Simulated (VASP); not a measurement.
Here is a VASP 6.6.1 calculation.

INCAR

```
SYSTEM = Si
PREC = Accurate ; ENCUT = 520
EDIFF = 1E-6 ; ISMEAR = -1
SIGMA = 0.05 ; LREAL = .FALSE.
LASPH = .TRUE. ; NELM = 80
ALGO = Normal ; ISIF = 2
LWAVE = .FALSE. ; LCHARG = .FALSE.
GGA = RE ; NBANDS = 16
```

The input KPOINTS:

```
Automatic mesh
0
G
  8 8 4
  0 0 0
```

File POSCAR:

```
Si
1.0
    3.8699197119      0.0000000000      0.0000000000
   -1.9349598560      3.3514487811      0.0000000000
    0.0000000000      0.0000000000      6.3879535134
Si
4
Direct
    0.6666666667      0.3333333333      0.9371912822
    0.3333333333      0.6666666667      0.4371912822
    0.6666666667      0.3333333333      0.5628087178
    0.3333333333      0.6666666667      0.0628087178
```

Potentials or basis: VASP PAW PBE potentials, release 64 (Si).

Launch:

```bash
$ cat potpaw_PBE.64/Si/POTCAR > POTCAR
$ mpirun -np 1 vasp_std > vasp.out
```

Estimate the band gap on the k mesh.

0.52 eV, indirect (least direct gap 1.00 eV).

Predict the pressure.

-0.2 GPa.

Caveat: the PAW data sets were made with another functional, which shifts forces and pressure a little. A k mesh can miss the band edges.

Cost: the revPBE single point behind this (4 atoms in its input) needed 31 s on one MPI rank of Intel Xeon 6975P-C (Granite Rapids). The host was shared, so the time is rough.
